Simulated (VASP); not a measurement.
# Ti2SnC (P6_3/mmc) in VASP: notebook

Ti2SnC is run at these levels: PBEsol; tasks: relaxation of shape and atoms at fixed volume.

Everything below comes from runs of VASP 6.6.1. Logs are shortened: lines on timing, memory, paths and dates and some standing lists are left out, and cuts for length are marked.

## Step 1: The cell of the first run

It takes space group P6_3/mmc (No. 194, hexagonal). The conventional cell has a = 3.238 Å, b = 3.238 Å, c = 14.098 Å, α = 90.00°, β = 90.00°, γ = 120.00°. Within 3.1 Å of Ti (site symmetry 3m) lie 3 C at 2.18 Å and 3 Ti at 2.91 Å and 3 Sn at 3.05 Å. Within 4.0 Å of Sn (site symmetry -6m2) lie 6 Ti at 3.05 Å and 6 Sn at 3.24 Å and 6 C at 3.99 Å. C (site symmetry -3m) has 6 Ti at 2.18 Å within 2.9 Å.

## Step 2: Relaxation of shape and atoms at fixed volume, PBEsol (16.00 Å³/atom)

Contents of INCAR:

```
PREC = Accurate ; ENCUT = 600
EDIFF = 1E-7 ; ISMEAR = 0
SIGMA = 0.1 ; LREAL = F
LASPH = T ; NELM = 120
ALGO = Normal ; ISIF = 4
LWAVE = F ; LCHARG = F
GGA = PS ; IBRION = 2
NSW = 50 ; EDIFFG = -0.01
GGA_COMPAT = F ; NELMIN = 4
```

Contents of KPOINTS:

```
Automatic mesh
0
Gamma
  12 12 4
```

Contents of POSCAR:

```
Ti2SnC
1.0
    3.2375821070      0.0000000000      0.0000000000
   -1.6187910535      2.8038283514      0.0000000000
    0.0000000000      0.0000000000     14.0978031282
Ti Sn C
4 2 2
Direct
    0.3333333333      0.6666666667      0.0792069316
    0.3333333333      0.6666666667      0.4207930684
    0.6666666667      0.3333333333      0.5792069316
    0.6666666667      0.3333333333      0.9207930684
    0.3333333333      0.6666666667      0.7500000000
    0.6666666667      0.3333333333      0.2500000000
    0.0000000000      0.0000000000      0.0000000000
    0.0000000000      0.0000000000      0.5000000000
```

Potentials or basis: VASP PAW PBE potentials, release 64 (Ti_sv, Sn_d, C).

The run is started by

```sh
$ cat potpaw_PBE.64/Ti_sv/POTCAR potpaw_PBE.64/Sn_d/POTCAR potpaw_PBE.64/C/POTCAR > POTCAR
$ mpirun -np 1 vasp_std > vasp.out
```

OUTCAR:

```text
PREC = Accurate
   ENCUT = 600
   EDIFF = 1E-7
   ISMEAR = 0
   LREAL = F
   LASPH = T
   NELM = 120
   ISIF = 4
   GGA = PS
   IBRION = 2
   NSW = 50
   EDIFFG = -0.01
   NELMIN = 4

 ion  position               nearest neighbor table
   1  0.333  0.667  0.079-   7 2.18   7 2.18   7 2.18   4 2.91   4 2.91   4 2.91   6 3.05   6 3.05
                             6 3.05
   2  0.333  0.667  0.421-   8 2.18   8 2.18   8 2.18   3 2.91   3 2.91   3 2.91   6 3.05   6 3.05
                             6 3.05
   3  0.667  0.333  0.579-   8 2.18   8 2.18   8 2.18   2 2.91   2 2.91   2 2.91   5 3.05   5 3.05
                             5 3.05
   4  0.667  0.333  0.921-   7 2.18   7 2.18   7 2.18   1 2.91   1 2.91   1 2.91   5 3.05   5 3.05
                             5 3.05
   5  0.333  0.667  0.750-   3 3.05   4 3.05   3 3.05   4 3.05   3 3.05   4 3.05
   6  0.667  0.333  0.250-   1 3.05   2 3.05   1 3.05   2 3.05   1 3.05   2 3.05
   7  0.000  0.000  0.000-   1 2.18   4 2.18   1 2.18   4 2.18   4 2.18   1 2.18
   8  0.000  0.000  0.500-   2 2.18   3 2.18   2 2.18   3 2.18   3 2.18   2 2.18

  LATTYP: Found a hexagonal cell.
 ALAT       =     3.2375821070
 C/A-ratio  =     4.3544233512

  Lattice vectors:

 A1 = (   3.2375821070,   0.0000000000,   0.0000000000)
 A2 = (  -1.6187910535,   2.8038283514,   0.0000000000)
 A3 = (   0.0000000000,   0.0000000000,  14.0978031282)

Analysis of symmetry for initial positions (statically):
=====================================================================
 Subroutine PRICEL returns:
 Original cell was already a primitive cell.

 Routine SETGRP: Setting up the symmetry group for a
 hexagonal supercell.

 Subroutine GETGRP returns: Found 24 space group operations
 (whereof 12 operations were pure point group operations)
 out of a pool of 24 trial point group operations.

The static configuration has the point symmetry D_3d.
 The point group associated with its full space group is D_6h.

Analysis of symmetry for dynamics (positions and initial velocities):
=====================================================================
 Subroutine PRICEL returns:
 Original cell was already a primitive cell.

 Routine SETGRP: Setting up the symmetry group for a
 hexagonal supercell.

 Subroutine GETGRP returns: Found 24 space group operations
 (whereof 12 operations were pure point group operations)
 out of a pool of 24 trial point group operations.

The dynamic configuration has the point symmetry D_3d.
 The point group associated with its full space group is D_6h.

 Subroutine INISYM returns: Found 24 space group operations
 (whereof 12 operations are pure point group operations),
 and found     1 'primitive' translations

----------------------------------------------------------------------------------------

                                     Primitive cell

  volume of cell :     127.9746

  direct lattice vectors                    reciprocal lattice vectors
     3.237582107  0.000000000  0.000000000     0.308872475  0.178327607  0.000000000
    -1.618791054  2.803828351  0.000000000     0.000000000  0.356655214  0.000000000
     0.000000000  0.000000000 14.097803128     0.000000000  0.000000000  0.070933038

  length of vectors
     3.237582107  3.237582107 14.097803128     0.356655214  0.356655214  0.070933038

  position of ions in fractional coordinates (direct lattice)
     0.333333333  0.666666667  0.079206932
     0.333333333  0.666666667  0.420793068
     0.666666667  0.333333333  0.579206932
     0.666666667  0.333333333  0.920793068
     0.333333333  0.666666667  0.750000000
     0.666666667  0.333333333  0.250000000
     0.000000000  0.000000000  0.000000000
     0.000000000  0.000000000  0.500000000

  ion indices of the primitive-cell ions
   primitive index   ion index
                 1           1
                 2           2
                 3           3
                 4           4
                 5           5
                 6           6
                 7           7
                 8           8

----------------------------------------------------------------------------------------

 KPOINTS: Automatic mesh

Automatic generation of k-mesh.
 Grid dimensions read from file:
 generate k-points for:   12   12    4

 Generating k-lattice:

  Cartesian coordinates                     Fractional coordinates (reciprocal lattice)
     0.025739373  0.014860634  0.000000000     0.083333333  0.000000000  0.000000000
     0.000000000  0.029721268  0.000000000     0.000000000  0.083333333  0.000000000
     0.000000000  0.000000000  0.017733259     0.000000000  0.000000000  0.250000000

  Length of vectors
     0.029721268  0.029721268  0.017733259

  Shift w.r.t. Gamma in fractional coordinates (k-lattice)
     0.000000000  0.000000000  0.000000000

 Subroutine IBZKPT returns following result:
 ===========================================

 Found     57 irreducible k-points:

 Following reciprocal coordinates:
            Coordinates               Weight
  0.000000  0.000000  0.000000      1.000000
  0.083333  0.000000  0.000000      6.000000
  0.166667  0.000000  0.000000      6.000000
  0.250000  0.000000  0.000000      6.000000
  0.333333  0.000000  0.000000      6.000000
  0.416667  0.000000  0.000000      6.000000
[... 16 lines left out ...]
  0.250000  0.000000  0.250000     12.000000
  0.333333  0.000000  0.250000     12.000000
 [... further k-points ...]
   k-points           NKPTS =     57   k-points in BZ     NKDIM =     57   number of bands    NBANDS=     50
   number of dos      NEDOS =    301   number of ions     NIONS =      8
   total plane-waves  NPLWV =  94080
   dimension x,y,z NGX =    28 NGY =   28 NGZ =  120
   dimension x,y,z NGXF=    56 NGYF=   56 NGZF=  240
   ions per type =               4   2   2
   NGX,Y,Z   is equivalent  to a cutoff of  14.38, 14.38, 14.15 a.u.
   NGXF,Y,Z  is equivalent  to a cutoff of  28.76, 28.76, 28.30 a.u.
 SYSTEM =  unknown system
   PREC   = accura    normal or accurate (medium, high low for compatibility)
   ISTART =      0    job   : 0-new  1-cont  2-samecut
   ICHARG =      2    charge: 1-file 2-atom 10-const
   ISPIN  =      1    spin polarized calculation?
   LNONCOLLINEAR =      F non collinear calculations
   LSORBIT =      F    spin-orbit coupling
   LASPH  =      T    aspherical Exc in radial PAW
   ENCUT  =  600.0 eV  44.10 Ry    6.64 a.u.   6.47  6.47 28.16*2*pi/ulx,y,z
   NELM   =    120;   NELMIN=  4; NELMDL= -5     # of ELM steps
   EDIFF  = 0.1E-06   stopping-criterion for ELM
   LREAL  =      F    real-space projection
   EDIFFG = -.1E-01   stopping-criterion for IOM
   NSW    =     50    number of steps for IOM
   IBRION =      2    ionic relax: 0-MD 1-quasi-New 2-CG
   NFREE  =      1    steps in history (QN), initial steepest desc. (CG)
   ISIF   =      4    stress and relaxation
   ISYM   =      2    0-nonsym 1-usesym 2-fastsym
   POTIM  = 0.5000    time-step for ionic-motion
   TEBEG  =    0.0;   TEEND  =   0.0 temperature during run
   PSTRESS=    0.0 pullay stress
   NELECT =      84.0000    total number of electrons
   NUPDOWN=      -1.0000    fix difference up-down
   EMIN   =  10.00;   EMAX   =-10.00  energy-range for DOS
   EFERMI =   0.00;   METHOD = LEGACY
   ISMEAR =     0;   SIGMA  =   0.10  broadening in eV -4-tet -1-fermi 0-gaus
   EFERMI_NEDOS =   21; number of points for ismear=-14 and -15
   IALGO  =     38    algorithm
   IMIX   =      4    mixing-type and parameters
     AMIX     =   0.40;   BMIX     =  1.00
     AMIX_MAG =   1.60;   BMIX_MAG =  1.00
  volume/ion in A,a.u.               =      16.00       107.95
  Fermi-wavevector in a.u.,A,eV,Ry     =   1.422744  2.688596 27.540913  2.024200
  Thomas-Fermi vector in A             =   2.543415
   LORBIT       =      0    0 simple, 1 ext, 2 COOP (PROOUT), +10 PAW based schemes
   GGA     = PS    functional components
   LHFCALC =     F    Hartree Fock is set to
   AEXX    =    0.0000 exact exchange contribution
   IVDW    =     0    specifies the selected vdW correction
   LEPSILON=     F    determine dielectric tensor
   LRPA    =     F    only Hartree local field effects (RPA)
 conjugate gradient relaxation of ions
 non-spin polarized calculation
 Gauss-broadening in eV      SIGMA  =   0.10
  energy-cutoff  :      600.00
  volume of cell :      127.97
 maximum number of plane-waves:      4328
 NGX is ok and might be reduce to    28
   NGX = 13   NGY = 13   NGZ = 57

--------------------------------------- Ionic step        1  -------------------------------------------

 number of electron      84.0000001 magnetization

 Free energy of the ion-electron system (eV)
  ---------------------------------------------------
  ext. energy  EPLUGINS =         0.00000000
  ---------------------------------------------------
  free energy    TOTEN  =       -67.21584711 eV

  energy without entropy =      -67.19174969  energy(sigma->0) =      -67.20379840

------------------------ aborting loop because EDIFF is reached ----------------------------------------

  FORCE on cell =-STRESS in cart. coord.  units (eV):
  Direction    XX          YY          ZZ          XY          YZ          ZX
  --------------------------------------------------------------------------------------
  -------------------------------------------------------------------------------------
  Total       -9.4903344     -9.4903344     -9.5211053      0.0000000     -0.0000000      0.0000000
  in kB     -118.8142256   -118.8142256   -119.1994624      0.0000000     -0.0000000      0.0000000
  external PRESSURE =    -118.9426379 kB  Pullay stress =       0.0000000 kB
[... 111 lines left out ...]
  energy  without entropy=      -67.2022216316  energy(sigma->0) =      -67.21450211

--------------------------------------- Ionic step        4  -------------------------------------------

 number of electron      84.0000013 magnetization

 Free energy of the ion-electron system (eV)
  ---------------------------------------------------
  ext. energy  EPLUGINS =         0.00000000
  ---------------------------------------------------
  free energy    TOTEN  =       -67.22728464 eV

  energy without entropy =      -67.20295734  energy(sigma->0) =      -67.21512099

 E-fermi :   8.9172     XC(G=0): -11.6274

 val. band max:        8.9119391740   @ k =   0.2500   0.2500   0.0000
 cond. band min:       8.9254311832   @ k =   0.1667   0.0833   0.5000
 fundamental gap:      0.0134920092
 Fermi energy:         8.9172380250

 k-point     1 :       0.0000    0.0000    0.0000
  band No.  band energies     occupation
      1     -48.0052      2.00000
      2     -48.0052      2.00000
      3     -47.9333      2.00000
      4     -47.9333      2.00000
      5     -24.6014      2.00000
      6     -24.5999      2.00000
[... 1261 lines left out ...]
     49      10.7174      0.00000
     50      10.7973      0.00000

 [... further k-points ...]
[... 5 lines left out ...]
  --------------------------------------------------------------------------------------
  -------------------------------------------------------------------------------------
  Total       -8.8545827     -8.8545827     -8.7823439      0.0000000      0.0000000      0.0000000
  in kB     -110.8549340   -110.8549340   -109.9505398      0.0000000      0.0000000      0.0000000
  external PRESSURE =    -110.5534693 kB  Pullay stress =       0.0000000 kB
[... 23 lines left out ...]
  FREE ENERGIE OF THE ION-ELECTRON SYSTEM (eV)
  ---------------------------------------------------
  free  energy   TOTEN  =       -67.2272846362 eV

  energy  without entropy=      -67.2029573376  energy(sigma->0) =      -67.21512099

 reached required accuracy - stopping structural energy minimisation
```

Run time: 22 min. Hardware: 1 thread of Intel Xeon 6975P-C (Granite Rapids), shared host; peak memory 0.55 GiB.

What came out:

```
Free energy               : -67.2273 eV
Energy gained by relaxing : 1.4 meV/atom
Ionic steps               : 4
Pressure after relaxing   : -11.1 GPa
Band gap on the k mesh    : zero (bands 42 and 43 overlap by 1.07 eV)
```

Step by step:
| step | energy change (eV) | largest force (eV/Å) | pressure (GPa) | volume (Å³) |
| --- | --- | --- | --- | --- |
| 1 | 0.0000 | 0.2973 | -11.89 | 127.97 |
| 2 | -0.0104 | 0.0659 | -11.28 | 127.97 |
| 3 | -0.0109 | 0.0004 | -11.09 | 127.97 |
| 4 | -0.0114 | 0.0008 | -11.06 | 127.97 |

Final structure:
```
Ti Sn C
1.0
     3.23474    0.00000    0.00000
    -1.61737    2.80137    0.00000
     0.00000    0.00000   14.12258
Ti Sn C
4 2 2
Direct
  0.33333 0.66667 0.07785
  0.33333 0.66667 0.42215
  0.66667 0.33333 0.57785
  0.66667 0.33333 0.92215
  0.33333 0.66667 0.75000
  0.66667 0.33333 0.25000
  0.00000 0.00000 0.00000
  0.00000 0.00000 0.50000
```

Caveat: the PAW data sets were made with another functional, which shifts forces and pressure a little; spin-orbit coupling is left out, which moves the levels of the heavy elements.

## Step 3: Relaxation of shape and atoms at fixed volume, PBEsol (13.67 Å³/atom)

This run uses another cell than the first one, of 13.67 Å³/atom.

Contents of INCAR:

```
SYSTEM = Ti2SnC
  PREC = Accurate
  ENCUT = 600
  EDIFF = 1E-7
  ISMEAR = 0
  SIGMA = 0.1
  LREAL = .False.
  LASPH = .True.
  NELM = 120
  ALGO = Normal
  ISIF = 4
  LWAVE = .False.
  LCHARG = .False.
  GGA = PS
  IBRION = 2
  NSW = 50
  EDIFFG = -0.01
  GGA_COMPAT = .False.
  NELMIN = 4
```

Contents of KPOINTS:

```
regular mesh
0
Gamma
  12 12 4
  0 0 0
```

Contents of POSCAR:

```
Ti2SnC
1.0
    3.0760064638      0.0000000000      0.0000000000
   -1.5380032319      2.6638997398      0.0000000000
    0.0000000000      0.0000000000     13.3460794169
Ti Sn C
4 2 2
Direct
    0.3333333333      0.6666666667      0.0819687983
    0.3333333333      0.6666666667      0.4180312017
    0.6666666667      0.3333333333      0.5819687983
    0.6666666667      0.3333333333      0.9180312017
    0.3333333333      0.6666666667      0.7500000000
    0.6666666667      0.3333333333      0.2500000000
    0.0000000000      0.0000000000      0.0000000000
    0.0000000000      0.0000000000      0.5000000000
```

Potentials or basis: VASP PAW PBE potentials, release 64 (Ti_sv, Sn_d, C).

The run is started by

```sh
$ cat potpaw_PBE.64/Ti_sv/POTCAR potpaw_PBE.64/Sn_d/POTCAR potpaw_PBE.64/C/POTCAR > POTCAR
$ mpirun -np 1 vasp_std > vasp.out
```

Wall time 23 min (1 thread of Oxide Virtual Turin-like, shared host); peak memory 0.47 GiB.

It converged, with:

```
Free energy               : -67.4387 eV
Energy gained by relaxing : 0.9 meV/atom
Ionic steps               : 3
Pressure after relaxing   : 10.6 GPa
Band gap on the k mesh    : zero (bands 42 and 43 overlap by 1.21 eV)
```

Stress tensor (GPa, compression positive):
```
10.66  0.00  0.00
 0.00 10.66  0.00
 0.00  0.00 10.49
```

Step by step:
```tsv
step	energy change (eV)	largest force (eV/Å)	pressure (GPa)	volume (Å³)
1	0.0000	0.2952	11.20	109.36
2	-0.0066	0.0614	10.48	109.36
3	-0.0069	0.0003	10.61	109.36
```

Final structure:
```
CELL_PARAMETERS angstrom
3.07541 0.00000 0.00000
-1.53770 2.66338 0.00000
0.00000 0.00000 13.35126
ATOMIC_POSITIONS crystal
Ti 0.33333 0.66667 0.08285
Ti 0.33333 0.66667 0.41715
Ti 0.66667 0.33333 0.58285
Ti 0.66667 0.33333 0.91715
Sn 0.33333 0.66667 0.75000
Sn 0.66667 0.33333 0.25000
C 0.00000 0.00000 0.00000
C 0.00000 0.00000 0.50000
```

Levels at points of the mesh, in eV from the Fermi level:
```
           k point  band 39  band 40  band 41  band 42  band 43  band 44  band 45  band 46
(0.00, 0.00, 0.00)     0.22     0.42     0.42     0.43     0.43     0.43     1.33     1.33
(0.50, 0.00, 0.00)    -2.19    -2.13    -1.73    -1.73     1.26     1.30     1.74     2.13
(0.00, 0.00, 0.50)     0.33     0.33     0.42     0.42     0.42     0.42     1.41     1.41
(0.50, 0.00, 0.50)    -2.16    -2.16    -1.73    -1.73     1.51     1.51     1.57     1.57
```

Caveat: the PAW data sets were made with another functional, which shifts forces and pressure a little; spin-orbit coupling is left out, which moves the levels of the heavy elements.
